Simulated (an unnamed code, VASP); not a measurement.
# MoSe2: VASP beside the unnamed code

One calculation is typed for both programs; each brings its own data sets. How far apart do they land? The cell is taken from a series of runs on this material, whose earlier steps may have relaxed, scaled, displaced or heated it; both programs get it as it stands.

Calculated with the unnamed code; plane waves, with VASP 6.6.1 beside it; PBEsol.

## (1) Set-up

The structure is hexagonal, space group P6_3/mmc (No. 194). The conventional cell has a = 3.228 Å, b = 3.228 Å, c = 12.348 Å, α = 90.00°, β = 90.00°, γ = 120.00°. Nearest to Mo lie 6 Se at 2.50 Å. Nearest to Se lie 3 Mo at 2.50 Å. Farther neighbours and most contacts between anions are not listed.

## (2) VASP: dielectric response, PBEsol

The response to a field tests empty states and converges slowly with the mesh.

Lines of VASP's logs that name or quote its potential files are left out.

The input, INCAR:

```
SYSTEM = MoSe2
PREC = Accurate
ENCUT = 400
EDIFF = 1E-08
NELM = 120
ISMEAR = 0
SIGMA = 0.01
LREAL = .FALSE.
ALGO = Normal
GGA = PS
NBANDS = 32
LASPH = .TRUE.
LORBIT = 11
LWAVE = .FALSE.
LCHARG = .FALSE.
ISIF = 2
LEPSILON = .TRUE.
GGA_COMPAT = .FALSE.
EFERMI = MIDGAP
KPAR = 2
```

The input, POSCAR:

```
MoSe2
1.0
    3.2277195921      0.0000000000      0.0000000000
   -1.6138597961      2.7952871631      0.0000000000
    0.0000000000      0.0000000000     12.3480881260
Mo Se
2 4
Direct
    0.6666666667      0.3333333333      0.7500000000
    0.3333333333      0.6666666667      0.2500000000
    0.6666666667      0.3333333333      0.3852779592
    0.3333333333      0.6666666667      0.8852779592
    0.6666666667      0.3333333333      0.1147220408
    0.3333333333      0.6666666667      0.6147220408
```

The input, KPOINTS:

```
Automatic mesh
0
Gamma
8 8 2
0 0 0
```

Potentials, in the order of the species: Mo_sv and Se (PBE family, release 64).

Launch:

```console
mpirun -np 2 vasp_std
```

Numbers of over 12 decimals in the logs are rounded to 6 here.

The program printed:

```text
[banner, memory and clock lines left out]
running    2 mpi-ranks, on    1 nodes
 distrk:  each k-point on    1 cores,    2 groups
 distr:  one band on    1 cores,    1 groups

 POSCAR found type information on POSCAR MoSe
 POSCAR found :  2 types and       6 ions
|                                                                             |
|               ----> ADVICE to this user running VASP <----                  |
|                                                                             |
|     You enforced a specific xc type in the INCAR file but a different       |
|     [... a line on the potential file left out ...]
|     I HOPE YOU KNOW WHAT YOU ARE DOING!                                     |
|                                                                             |

 LDA part: xc-table for (Slater+PW92), standard interpolation
 POSCAR, INCAR and KPOINTS ok, starting setup
 FFT: planning ... GRIDC
 FFT: planning ... GRID_SOFT
 FFT: planning ... GRID
 WAVECAR not read
 entering main loop
       N       E                     dE             d eps       ncg     rms          rms(c)
DAV:   1     0.372650538858E+03    0.37265E+03   -0.25660E+04  1464   0.125E+03
DAV:   2    -0.252101419189E+02   -0.39786E+03   -0.38840E+03  1576   0.343E+02
DAV:   3    -0.447796518099E+02   -0.19570E+02   -0.19418E+02  1616   0.667E+01
DAV:   4    -0.451323353695E+02   -0.35268E+00   -0.35157E+00  1600   0.856E+00
DAV:   5    -0.451375801761E+02   -0.52448E-02   -0.52422E-02  1616   0.949E-01    0.284E+01
DAV:   6    -0.437905553836E+02    0.13470E+01   -0.12220E+01  1392   0.191E+01    0.794E+00
DAV:   7    -0.435219626644E+02    0.26859E+00   -0.79532E+00  1400   0.132E+01    0.716E+00
DAV:   8    -0.431423749327E+02    0.37959E+00   -0.14607E+00  1560   0.635E+00    0.190E+00
DAV:   9    -0.431465778058E+02   -0.42029E-02   -0.12851E-01  1584   0.171E+00    0.107E+00
DAV:  10    -0.431413541969E+02    0.52236E-02   -0.27894E-02  1584   0.991E-01    0.132E-01
DAV:  11    -0.431414911332E+02   -0.13694E-03   -0.99593E-04  1528   0.164E-01    0.502E-02
DAV:  12    -0.431414658280E+02    0.25305E-04   -0.15542E-04  1608   0.708E-02    0.173E-02
DAV:  13    -0.431414705489E+02   -0.47209E-05   -0.22905E-05  1520   0.240E-02    0.132E-02
DAV:  14    -0.431414700982E+02    0.45067E-06   -0.49361E-06  1632   0.118E-02    0.208E-03
DAV:  15    -0.431414700660E+02    0.32201E-07   -0.17171E-07  1400   0.197E-03    0.264E-03
DAV:  16    -0.431414700740E+02   -0.79417E-08   -0.11736E-07  1624   0.184E-03    0.129E-04
DAV:  17    -0.431414700709E+02    0.30186E-08   -0.30157E-09   968   0.306E-04
   1 F= -.43141470E+02 E0= -.43141470E+02  d E =0.000000E+00
 Linear response reoptimize wavefunctions to high precision
DAV:   1    -0.431414700717E+02   -0.78853E-09   -0.24121E-10   960   0.799E-05
DAV:   2    -0.431414700717E+02   -0.20009E-10   -0.53171E-11   840   0.291E-05
 Linear response G [H, r] |phi>, progress :
  Direction:   1
       N       E                     dE             d eps       ncg     rms
RMM:   1    -0.272330704665E+03   -0.27233E+03    0.45287E+02  2266   0.218E+02
RMM:   2    -0.245728534439E+03    0.26602E+02   -0.14406E+02  2038   0.508E+01
RMM:   3    -0.247729104325E+03   -0.20006E+01   -0.12194E+01  2410   0.120E+01
RMM:   4    -0.247864028787E+03   -0.13492E+00   -0.10679E+00  2539   0.275E+00
RMM:   5    -0.247876177914E+03   -0.12149E-01   -0.85740E-02  2592   0.859E-01
RMM:   6    -0.247877395773E+03   -0.12179E-02   -0.12292E-02  2585   0.295E-01
RMM:   7    -0.247877505212E+03   -0.10944E-03    0.13559E-03  2695   0.666E-02
RMM:   8    -0.247877522513E+03   -0.17300E-04   -0.28963E-04  2705   0.212E-02
RMM:   9    -0.247877525912E+03   -0.33990E-05   -0.13052E-03  2706   0.928E-03
RMM:  10    -0.247877524108E+03    0.18040E-05   -0.35677E-04  2690   0.502E-03
RMM:  11    -0.247877527265E+03   -0.31576E-05   -0.54190E-04  2634   0.339E-03
RMM:  12    -0.247877524342E+03    0.29238E-05   -0.35743E-04  2577   0.278E-03
RMM:  13    -0.247877527264E+03   -0.29229E-05   -0.42165E-04  2492   0.251E-03
RMM:  14    -0.247877524472E+03    0.27925E-05   -0.39024E-04  2327   0.240E-03
RMM:  15    -0.247877526160E+03   -0.16881E-05   -0.39271E-04  2190   0.236E-03
RMM:  16    -0.247877524707E+03    0.14526E-05   -0.39503E-04  2129   0.234E-03
 Linear response G [H, r] |phi>, progress :
  Direction:   2
       N       E                     dE             d eps       ncg     rms
RMM:   1    -0.277492645219E+03   -0.27749E+03    0.35963E+02  2281   0.219E+02
RMM:   2    -0.259996877497E+03    0.17496E+02   -0.16072E+02  2070   0.518E+01
RMM:   3    -0.262238311577E+03   -0.22414E+01   -0.13510E+01  2393   0.124E+01
RMM:   4    -0.262385829636E+03   -0.14752E+00   -0.12505E+00  2533   0.290E+00
RMM:   5    -0.262398094587E+03   -0.12265E-01   -0.11751E-01  2644   0.899E-01
[...]
RMM:   9    -0.256062046799E+03    0.19271E-04    0.35820E-04  2571   0.790E-03
RMM:  10    -0.256062056057E+03   -0.92586E-05    0.22288E-04  2506   0.440E-03
RMM:  11    -0.256062055432E+03    0.62554E-06    0.85283E-04  2407   0.309E-03
RMM:  12    -0.256062054028E+03    0.14037E-05    0.44466E-04  2336   0.262E-03
RMM:  13    -0.256062055627E+03   -0.15986E-05    0.24383E-04  2219   0.241E-03
RMM:  14    -0.256062054435E+03    0.11923E-05    0.53053E-04  2075   0.235E-03
[...]
Linear response to external field (no local field effect), progress :
  Direction:   3
       N       E                     dE             d eps       ncg     rms          rms(c)
RMM:   1    -0.377224252357E+01   -0.37722E+01   -0.20612E+01  2740   0.753E+00
RMM:   2    -0.410699787370E+01   -0.33476E+00   -0.21269E-01  2042   0.128E+00
RMM:   3    -0.411262669500E+01   -0.56288E-02   -0.24097E-02  2120   0.261E-01
RMM:   4    -0.411281395406E+01   -0.18726E-03   -0.10169E-03  2247   0.574E-02
RMM:   5    -0.411282944224E+01   -0.15488E-04   -0.65994E-05  2210   0.140E-02
RMM:   6    -0.411283039522E+01   -0.95298E-06   -0.42428E-06  1930   0.366E-03
RMM:   7    -0.411283046359E+01   -0.68368E-07   -0.16532E-06  1803   0.111E-03
RMM:   8    -0.411283046786E+01   -0.42731E-08   -0.10971E-07  1632   0.401E-04
RMM:   9    -0.411283046742E+01    0.43942E-09    0.46739E-06  1381   0.255E-04
RMM:  10    -0.411283046853E+01   -0.11092E-08   -0.15247E-06  1135   0.220E-04
RMM:  11    -0.411283046562E+01    0.29122E-08    0.27198E-06  1012   0.211E-04
RMM:  12    -0.411283046517E+01    0.44333E-09   -0.79665E-07   980   0.210E-04
RMM:  13    -0.411283046580E+01   -0.63052E-09    0.15004E-06   967   0.210E-04
 change of polarisation eV/A/(eV/A) component  3 :     0.000     0.000     8.226
 dielectric tensor                  component  3 :     0.000     0.000    14.360
 Linear response to external field, progress :
  Direction:   1
       N       E                     dE             d eps       ncg     rms          rms(c)
RMM:   1    -0.492215436520E+01   -0.49222E+01   -0.30638E+01  5825   0.785E+00
RMM:   2    -0.536277212218E+01   -0.44062E+00   -0.34203E-01  4413   0.148E+00    0.421E+00
RMM:   3    -0.520392376019E+01    0.15885E+00   -0.17623E-01  4353   0.230E+00    0.225E+00
RMM:   4    -0.533011420966E+01   -0.12619E+00   -0.14660E-01  4461   0.218E+00    0.435E-01
RMM:   5    -0.536767544272E+01   -0.37561E-01   -0.42406E-03  4552   0.494E-01    0.637E-02
RMM:   6    -0.536989183921E+01   -0.22164E-02   -0.54024E-03  4606   0.116E-01    0.354E-02
RMM:   7    -0.536944761112E+01    0.44423E-03    0.17181E-03  4502   0.462E-02    0.121E-02
RMM:   8    -0.537003733076E+01   -0.58972E-03    0.65514E-05  4673   0.195E-02    0.353E-03
RMM:   9    -0.537025552298E+01   -0.21819E-03   -0.89331E-05  4811   0.688E-03    0.122E-03
RMM:  10    -0.537023171494E+01    0.23808E-04    0.31897E-05  4990   0.196E-03    0.299E-04
RMM:  11    -0.537025159166E+01   -0.19877E-04   -0.67346E-06  4897   0.695E-04    0.113E-04
RMM:  12    -0.537025283350E+01   -0.12418E-05   -0.96158E-06  4785   0.352E-04    0.448E-05
RMM:  13    -0.537025473123E+01   -0.18977E-05   -0.48166E-07  3967   0.244E-04    0.157E-05
RMM:  14    -0.537025406308E+01    0.66816E-06   -0.13169E-07  2424   0.205E-04    0.702E-06
 change of polarisation eV/A/(eV/A) component  1 :    10.169    -0.404     0.000
 dielectric tensor                  component  1 :    17.516    -0.657     0.000
 Linear response to external field, progress :
  Direction:   2
       N       E                     dE             d eps       ncg     rms          rms(c)
RMM:   1    -0.493215135708E+01   -0.49322E+01   -0.30738E+01  5899   0.784E+00
RMM:   2    -0.536280943776E+01   -0.43066E+00   -0.33226E-01  4397   0.146E+00    0.421E+00
RMM:   3    -0.520413258313E+01    0.15868E+00   -0.17374E-01  4313   0.229E+00    0.225E+00
RMM:   4    -0.533145904731E+01   -0.12733E+00   -0.15972E-01  4450   0.219E+00    0.437E-01
RMM:   5    -0.536501823524E+01   -0.33559E-01    0.66907E-03  4531   0.499E-01    0.104E-01
RMM:   6    -0.537062300698E+01   -0.56048E-02   -0.13921E-02  4515   0.138E-01    0.397E-02
RMM:   7    -0.536944205334E+01    0.11810E-02    0.93091E-05  4540   0.535E-02    0.122E-02
RMM:   8    -0.536999677211E+01   -0.55472E-03    0.39517E-04  4809   0.184E-02    0.449E-03
RMM:   9    -0.537019632921E+01   -0.19956E-03   -0.35774E-04  4624   0.548E-03    0.236E-03
RMM:  10    -0.537022633975E+01   -0.30011E-04   -0.25859E-05  4624   0.299E-03    0.539E-04
RMM:  11    -0.537024081180E+01   -0.14472E-04    0.20146E-05  5062   0.106E-03    0.208E-04
RMM:  12    -0.537025350682E+01   -0.12695E-04    0.45941E-06  4858   0.452E-04    0.510E-05
RMM:  13    -0.537025718813E+01   -0.36813E-05   -0.10976E-06  4074   0.248E-04    0.209E-05
RMM:  14    -0.537025714955E+01    0.38579E-07   -0.18509E-06  2542   0.200E-04    0.116E-05
RMM:  15    -0.537025720543E+01   -0.55880E-07   -0.20610E-06  2231   0.196E-04    0.405E-06
 change of polarisation eV/A/(eV/A) component  2 :    -0.397    10.169    -0.000
 dielectric tensor                  component  2 :    -0.644    17.516    -0.000
 Linear response to external field, progress :
  Direction:   3
       N       E                     dE             d eps       ncg     rms          rms(c)
RMM:   1    -0.377224252357E+01   -0.37722E+01   -0.20612E+01  2740   0.753E+00
RMM:   2    -0.410703623948E+01   -0.33479E+00   -0.21255E-01  2047   0.128E+00    0.459E+00
RMM:   3    -0.318818982136E+01    0.91885E+00   -0.35840E+00  2099   0.483E+00    0.180E+00
RMM:   4    -0.320603734472E+01   -0.17848E-01   -0.46587E-01  2264   0.148E+00    0.101E+00
RMM:   5    -0.324806692349E+01   -0.42030E-01   -0.88241E-02  1975   0.983E-01    0.310E-01
RMM:   6    -0.325369129496E+01   -0.56244E-02   -0.18588E-02  2060   0.397E-01    0.104E-01
RMM:   7    -0.325765733388E+01   -0.39660E-02   -0.25047E-03  2164   0.129E-01    0.409E-02
RMM:   8    -0.325776164319E+01   -0.10431E-03   -0.20025E-04  2095   0.501E-02    0.173E-02
RMM:   9    -0.325695641562E+01    0.80523E-03   -0.36868E-05  2268   0.143E-02    0.690E-03
RMM:  10    -0.325690044219E+01    0.55973E-04    0.95720E-07  2141   0.792E-03    0.233E-03
RMM:  11    -0.325698945229E+01   -0.89010E-04    0.87705E-06  2238   0.340E-03    0.714E-04
RMM:  12    -0.325699368570E+01   -0.42334E-05    0.16626E-05  2405   0.110E-03    0.243E-04
RMM:  13    -0.325700164908E+01   -0.79634E-05    0.20819E-05  2323   0.434E-04    0.104E-04
RMM:  14    -0.325699881487E+01    0.28342E-05    0.22594E-05  2205   0.327E-04    0.537E-05
RMM:  15    -0.325699914333E+01   -0.32846E-06    0.22542E-05  1724   0.198E-04    0.212E-05
RMM:  16    -0.325699939701E+01   -0.25369E-06    0.20751E-05  1117   0.165E-04    0.703E-06
 change of polarisation eV/A/(eV/A) component  3 :     0.000     0.000     6.240
 dielectric tensor                  component  3 :     0.000     0.000    11.135
 Born effective charges drift removed
```

OUTCAR, selected parts (step 2):

```text
ion  position               nearest neighbor table
   1  0.667  0.333  0.750-   4 2.50   6 2.50   4 2.50   6 2.50   4 2.50   6 2.50
   2  0.333  0.667  0.250-   3 2.50   5 2.50   3 2.50   5 2.50   3 2.50   5 2.50
   3  0.667  0.333  0.385-   2 2.50   2 2.50   2 2.50
   4  0.333  0.667  0.885-   1 2.50   1 2.50   1 2.50
   5  0.667  0.333  0.115-   2 2.50   2 2.50   2 2.50
   6  0.333  0.667  0.615-   1 2.50   1 2.50   1 2.50

  LATTYP: Found a hexagonal cell.
 ALAT       =     3.2277195921
 C/A-ratio  =     3.8256384341

 Subroutine GETGRP returns: Found 24 space group operations
 (whereof 12 operations were pure point group operations)

The static configuration has the point symmetry D_3d.
 The point group associated with its full space group is D_6h.

 Found     20 irreducible k-points:

   k-points           NKPTS =     20   k-points in BZ     NKDIM =     20   number of bands    NBANDS=     32

   dimension x,y,z NGX =    24 NGY =   24 NGZ =   84
   dimension x,y,z NGXF=    48 NGYF=   48 NGZF=  168

   ENCUT  =  400.0 eV  29.40 Ry    5.42 a.u.   5.26  5.26 20.14*2*pi/ulx,y,z

   NELECT =      52.0000    total number of electrons

 k-points in reciprocal lattice and weights: Automatic mesh
   0.00000000  0.00000000  0.00000000       0.008
   0.12500000  0.00000000  0.00000000       0.047
   0.25000000  0.00000000  0.00000000       0.047
   0.37500000 -0.00000000  0.00000000       0.047
   0.50000000  0.00000000  0.00000000       0.023
   0.12500000  0.12500000  0.00000000       0.047
   0.25000000  0.12500000  0.00000000       0.094
   0.37500000  0.12500000  0.00000000       0.094
   0.25000000  0.25000000  0.00000000       0.047
[...]
0.25000000  0.25000000  0.50000000       0.047
   0.37500000  0.25000000  0.50000000       0.047

 average (electrostatic) potential at core
       1 -74.2644       2 -74.2644       3 -51.0276       4 -51.0276       5 -51.0276
       6 -51.0276

  Total        2.9132278      2.9132278      3.0504909     -0.0000000      0.0000000      0.0000000
  in kB       41.8950856     41.8950856     43.8690643     -0.0000000      0.0000000      0.0000000
  external PRESSURE =      42.5530785 kB  Pullay stress =       0.0000000 kB

  energy-cutoff  :      400.00
  volume of cell :      111.41
      direct lattice vectors                 reciprocal lattice vectors
     3.227719592  0.000000000  0.000000000     0.309816256  0.178872499  0.000000000
    -1.613859796  2.795287163  0.000000000     0.000000000  0.357744998  0.000000000
     0.000000000  0.000000000 12.348088126     0.000000000  0.000000000  0.080984197

 POSITION                                       TOTAL-FORCE (eV/Angst)
 -----------------------------------------------------------------------------------
      1.61386      0.93176      9.26107         0.000000      0.000000      0.000000
     -0.00000      1.86352      3.08702        -0.000000     -0.000000      0.000000
      1.61386      0.93176      4.75745         0.000000     -0.000000      0.035514
     -0.00000      1.86352     10.93149        -0.000000      0.000000      0.035514
      1.61386      0.93176      1.41660         0.000000     -0.000000     -0.035514
     -0.00000      1.86352      7.59064        -0.000000     -0.000000     -0.035514
 -----------------------------------------------------------------------------------
    total drift:                               -0.000000      0.000000     -0.000000

 MACROSCOPIC STATIC DIELECTRIC TENSOR (including local field effects in DFT)
 ------------------------------------------------------
          17.516348    -0.000000     0.000000
          -0.000000    17.516348     0.000000
          -0.000000    -0.000000    11.134983
 ------------------------------------------------------

 PIEZOELECTRIC TENSOR (including local field effects)  for field in x, y, z        (C/m^2)
          XX          YY          ZZ          XY          YZ          ZX
  --------------------------------------------------------------------------------
  x     0.00000     0.00000     0.00000     0.00000     0.00000     0.00000
  y     0.00000     0.00000     0.00000     0.00000     0.00000     0.00000
  z     0.00000     0.00000     0.00000     0.00000     0.00000     0.00000

 BORN EFFECTIVE CHARGES (including local field effects) (in |e|, cummulative output)
 ---------------------------------------------------------------------------------
 ion    1
    1    -1.91348     0.00000     0.00000
    2     0.00000    -1.91348     0.00000
    3    -0.00000     0.00000    -1.35431
 ion    2
    1    -1.91348     0.00000     0.00000
    2     0.00000    -1.91348     0.00000
    3    -0.00000     0.00000    -1.35431
 ion    3
    1     0.95674    -0.00000     0.00000
    2    -0.00000     0.95674     0.00000
    3    -0.00000    -0.00000     0.67716
 ion    4
    1     0.95674    -0.00000    -0.00000
    2    -0.00000     0.95674    -0.00000
    3    -0.00000     0.00000     0.67716
 ion    5
    1     0.95674    -0.00000    -0.00000
    2    -0.00000     0.95674    -0.00000
    3    -0.00000     0.00000     0.67716
 ion    6
    1     0.95674    -0.00000     0.00000
    2    -0.00000     0.95674     0.00000
    3     0.00000    -0.00000     0.67716
```

This run has no spin polarisation, so a moment on Mo, if there is one, isn't seen. The gap is read on the k-mesh alone, so it is an upper bound where the band edges lie off the mesh. The dielectric response converges more slowly with the mesh than energies do, so tensor and charges may still move on a finer one.

(Part 1 of 2 ends here.)

[Lines on the potential files, build, host, timing and source positions are cut from VASP's logs without a mark.]

[Logs are printed without paths, hosts, clocks, repeated set-up lines and the standing remarks that a program may print on its own settings, such as how far it seeks lower states.]

[Hosts, paths, dates, database ids (printed as entryN), source tags and the programs' standing remarks are cut or masked in the printed files.]

[VASP runs that did not converge can be left out without a line of their own.]
